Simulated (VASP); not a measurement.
# HgS (F-43m) in VASP: further runs

The runs below take HgS through single point, with PBEsol.

Program: VASP 6.6.1. These are calculated values, not measurements. Logs are shortened: lines on timing, memory, paths and dates and some standing lists are left out, and cuts for length are marked.

**1. The cell of the first run**

It takes space group F-43m (No. 216, cubic). The conventional cell has a = 5.732 Å, b = 5.732 Å, c = 5.732 Å, α = 90.00°, β = 90.00°, γ = 90.00°. Within 3.3 Å of Hg (site symmetry -43m) lie 4 S at 2.48 Å. Within 3.3 Å of S (site symmetry -43m) lie 4 Hg at 2.48 Å.

**2. Single point, PBEsol**

INCAR reads:

```
SYSTEM = HgS
PREC = Accurate
ENCUT = 500
EDIFF = 1E-6
ISMEAR = -1
SIGMA = 0.05
LREAL = .FALSE.
LASPH = .TRUE.
NELM = 120
ALGO = Normal
ISIF = 2
LWAVE = .FALSE.
LCHARG = .FALSE.
GGA = PS
NBANDS = 16
GGA_COMPAT = .FALSE.
```

KPOINTS reads:

```
regular mesh
0
G
  9 9 9
  0 0 0
```

POSCAR reads:

```
HgS
1.0
    0.0000000000      2.8661220162      2.8661220162
    2.8661220162      0.0000000000      2.8661220162
    2.8661220162      2.8661220162      0.0000000000
Hg S
1 1
Direct
    0.0000000000      0.0000000000      0.0000000000
    0.7500000000      0.7500000000      0.7500000000
```

Potentials or basis: VASP PAW PBE potentials, release 64 (Hg, S).

Launch:

```bash
> cat potpaw_PBE.64/Hg/POTCAR potpaw_PBE.64/S/POTCAR > POTCAR
> mpirun -np 1 vasp_std > vasp.out
```

OUTCAR:

```text
SYSTEM = HgS
   PREC = Accurate
   ENCUT = 500
   EDIFF = 1E-6
   ISMEAR = -1
   LREAL = .FALSE.
   LASPH = .TRUE.
   NELM = 120
   ISIF = 2
   GGA = PS

 ion  position               nearest neighbor table
   1  0.000  0.000  0.000-   2 2.48   2 2.48   2 2.48   2 2.48
   2  0.750  0.750  0.750-   1 2.48   1 2.48   1 2.48   1 2.48

  LATTYP: Found a face centered cubic cell.
 ALAT       =     5.7322440324

  Lattice vectors:

 A1 = (   0.0000000000,   2.8661220162,   2.8661220162)
 A2 = (   2.8661220162,   0.0000000000,   2.8661220162)
 A3 = (   2.8661220162,   2.8661220162,   0.0000000000)

Analysis of symmetry for initial positions (statically):
=====================================================================
 Subroutine PRICEL returns:
 Original cell was already a primitive cell.

 Routine SETGRP: Setting up the symmetry group for a
 face centered cubic supercell.

 Subroutine GETGRP returns: Found 24 space group operations
 (whereof 24 operations were pure point group operations)
 out of a pool of 48 trial point group operations.

The static configuration has the point symmetry T_d .

Analysis of symmetry for dynamics (positions and initial velocities):
=====================================================================
 Subroutine PRICEL returns:
 Original cell was already a primitive cell.

 Routine SETGRP: Setting up the symmetry group for a
 face centered cubic supercell.

 Subroutine GETGRP returns: Found 24 space group operations
 (whereof 24 operations were pure point group operations)
 out of a pool of 48 trial point group operations.

The dynamic configuration has the point symmetry T_d .

 Subroutine INISYM returns: Found 24 space group operations
 (whereof 24 operations are pure point group operations),
 and found     1 'primitive' translations

----------------------------------------------------------------------------------------

                                     Primitive cell

  volume of cell :      47.0884

  direct lattice vectors                    reciprocal lattice vectors
     0.000000000  2.866122016  2.866122016    -0.174451749  0.174451749  0.174451749
     2.866122016  0.000000000  2.866122016     0.174451749 -0.174451749  0.174451749
     2.866122016  2.866122016  0.000000000     0.174451749  0.174451749 -0.174451749

  length of vectors
[... 80 lines left out ...]
   ENCUT  =  500.0 eV  36.75 Ry    6.06 a.u.   7.39  7.39  7.39*2*pi/ulx,y,z
   NELM   =    120;   NELMIN=  2; NELMDL= -5     # of ELM steps
   EDIFF  = 0.1E-05   stopping-criterion for ELM
   LREAL  =      F    real-space projection
   EDIFFG = 0.1E-04   stopping-criterion for IOM
   NSW    =      0    number of steps for IOM
   IBRION =     -1    ionic relax: 0-MD 1-quasi-New 2-CG
   NFREE  =      0    steps in history (QN), initial steepest desc. (CG)
   ISIF   =      2    stress and relaxation
   ISYM   =      2    0-nonsym 1-usesym 2-fastsym
   POTIM  = 0.5000    time-step for ionic-motion
   TEBEG  =    0.0;   TEEND  =   0.0 temperature during run
   PSTRESS=    0.0 pullay stress
   NELECT =      18.0000    total number of electrons
   NUPDOWN=      -1.0000    fix difference up-down
   EMIN   =  10.00;   EMAX   =-10.00  energy-range for DOS
   EFERMI =   0.00;   METHOD = LEGACY
   ISMEAR =    -1;   SIGMA  =   0.05  broadening in eV -4-tet -1-fermi 0-gaus
   EFERMI_NEDOS =   21; number of points for ismear=-14 and -15
   IALGO  =     38    algorithm
   IMIX   =      4    mixing-type and parameters
     AMIX     =   0.40;   BMIX     =  1.00
     AMIX_MAG =   1.60;   BMIX_MAG =  1.00
  volume/ion in A,a.u.               =      23.54       158.88
  Fermi-wavevector in a.u.,A,eV,Ry     =   1.188122  2.245225 19.206441  1.411634
  Thomas-Fermi vector in A             =   2.324258
   LORBIT       =      0    0 simple, 1 ext, 2 COOP (PROOUT), +10 PAW based schemes
   GGA     = PS    functional components
   LHFCALC =     F    Hartree Fock is set to
   AEXX    =    0.0000 exact exchange contribution
   IVDW    =     0    specifies the selected vdW correction
   LEPSILON=     F    determine dielectric tensor
   LRPA    =     F    only Hartree local field effects (RPA)
 non-spin polarized calculation
  energy-cutoff  :      500.00
  volume of cell :       47.09
 maximum number of plane-waves:      1243
 NGX is ok and might be reduce to    30
   NGX = 15   NGY = 15   NGZ = 15

 number of electron      18.0000003 magnetization

 Free energy of the ion-electron system (eV)
  ---------------------------------------------------
  ext. energy  EPLUGINS =         0.00000000
  ---------------------------------------------------
  free energy    TOTEN  =        -5.20953655 eV

  energy without entropy =       -5.20907626  energy(sigma->0) =       -5.20930641

 E-fermi :   2.7647     XC(G=0):  -9.8186

 val. band max:        2.7023091676   @ k =   0.0000   0.0000   0.0000
 cond. band min:       3.3947578148   @ k =   0.1111   0.0000   0.0000
 fundamental gap:      0.6924486472
 Fermi energy:         2.7647221677

 k-point     1 :       0.0000    0.0000    0.0000
  band No.  band energies     occupation
      1     -11.1143      2.00000
      2      -4.8603      2.00000
      3      -4.8603      2.00000
      4      -4.8603      2.00000
      5      -3.8050      2.00000
      6      -3.8050      2.00000
[... 433 lines left out ...]
      3      -4.1646      2.00000
      4      -4.1646      2.00000
      5      -3.6196      2.00000
      6      -3.4820      2.00000
[... 8 lines left out ...]
     15      14.1689      0.00000
     16      16.2494      0.00000

 [... further k-points ...]

------------------------ aborting loop because EDIFF is reached ----------------------------------------

  FORCE on cell =-STRESS in cart. coord.  units (eV):
  Direction    XX          YY          ZZ          XY          YZ          ZX
  --------------------------------------------------------------------------------------
  -------------------------------------------------------------------------------------
  Total        1.7278456      1.7278456      1.7278456      0.0000000     -0.0000000      0.0000000
  in kB       58.7897329     58.7897329     58.7897329      0.0000000     -0.0000000      0.0000000
  external PRESSURE =      58.7897329 kB  Pullay stress =       0.0000000 kB

 VOLUME and BASIS-vectors are now :
 -----------------------------------------------------------------------------
  energy-cutoff  :      500.00
  volume of cell :       47.09
      direct lattice vectors                 reciprocal lattice vectors
     0.000000000  2.866122016  2.866122016    -0.174451749  0.174451749  0.174451749
     2.866122016  0.000000000  2.866122016     0.174451749 -0.174451749  0.174451749
     2.866122016  2.866122016  0.000000000     0.174451749  0.174451749 -0.174451749

 POSITION                                       TOTAL-FORCE (eV/Angst)
 -----------------------------------------------------------------------------------
      0.00000      0.00000      0.00000        -0.000000     -0.000000     -0.000000
      4.29918      4.29918      4.29918         0.000000      0.000000      0.000000
 -----------------------------------------------------------------------------------
    total drift:                               -0.000000     -0.000000     -0.000000

  FREE ENERGIE OF THE ION-ELECTRON SYSTEM (eV)
  ---------------------------------------------------
  free  energy   TOTEN  =        -5.2095365499 eV

  energy  without entropy=       -5.2090762611  energy(sigma->0) =       -5.20930641
```

stdout:

```text
POSCAR found type information on POSCAR HgS
 POSCAR found :  2 types and       2 ions
 scaLAPACK will be used
 -----------------------------------------------------------------------------
|                                                                             |
|                                                                             |
|     You enforced a specific xc type in the INCAR file but a different       |
|     I HOPE YOU KNOW WHAT YOU ARE DOING!                                     |
|                                                                             |
 -----------------------------------------------------------------------------

 LDA part: xc-table for (Slater+PW92), standard interpolation
 POSCAR, INCAR and KPOINTS ok, starting setup
 FFT: planning ... GRIDC
 FFT: planning ... GRID_SOFT
 FFT: planning ... GRID
 WAVECAR not read
 entering main loop
```

Run time: 26 s. Hardware: 1 thread of Intel Xeon 6975P-C (Granite Rapids), shared host; peak memory 0.18 GiB.

What came out:

| Property | Result |
| --- | --- |
| Free energy | -5.2095 eV |
| Pressure | 5.9 GPa |
| Band gap on the k mesh | zero (filled and empty bands touch) |

Caveat: the cell stands under pressure; semilocal functionals underestimate gaps, and a narrow one can read as zero; the PAW data sets were made with another functional, which shifts forces and pressure a little; spin-orbit coupling is left out, which moves the levels of the heavy elements.

**3. Single point, PBEsol**

This run uses another cell than the first one, of 24.55 Å³/atom.

INCAR reads:

```
PREC = Accurate
ENCUT = 500
EDIFF = 1E-6
ISMEAR = -1
SIGMA = 0.05
LREAL = F
LASPH = T
NELM = 120
ALGO = Normal
ISIF = 2
LWAVE = F
LCHARG = F
GGA = PS
NBANDS = 16
GGA_COMPAT = F
```

KPOINTS reads:

```
Automatic mesh
0
Gamma
  9 9 9
```

POSCAR reads:

```
HgS
1.0
    0.0000000000      2.9062128311      2.9062128311
    2.9062128311      0.0000000000      2.9062128311
    2.9062128311      2.9062128311      0.0000000000
Hg S
1 1
Direct
    0.0000000000      0.0000000000      0.0000000000
    0.7500000000      0.7500000000      0.7500000000
```

Potentials or basis: VASP PAW PBE potentials, release 64 (Hg, S).

Launch:

```bash
> cat potpaw_PBE.64/Hg/POTCAR potpaw_PBE.64/S/POTCAR > POTCAR
> mpirun -np 1 vasp_std > vasp.out
```

Wall time 25 s (1 thread of Intel Xeon 6975P-C (Granite Rapids), shared host); peak memory 0.18 GiB.

Results (log left out):

```
Free energy            : -5.2625 eV
Pressure               : 2.5 GPa
Band gap on the k mesh : zero (filled and empty bands touch)
```

Levels at points of the mesh, in eV from the Fermi level:
```
           k point  band 6  band 7  band 8  band 9  band 10  band 11  band 12  band 13
(0.00, 0.00, 0.00)   -6.37   -0.59   -0.07   -0.07    -0.07     5.83     5.83     5.83
```

Caveat: semilocal functionals underestimate gaps, and a narrow one can read as zero; the PAW data sets were made with another functional, which shifts forces and pressure a little; spin-orbit coupling is left out, which moves the levels of the heavy elements.

The gap in the log of VASP goes by the Fermi energy; the results here count the filled bands.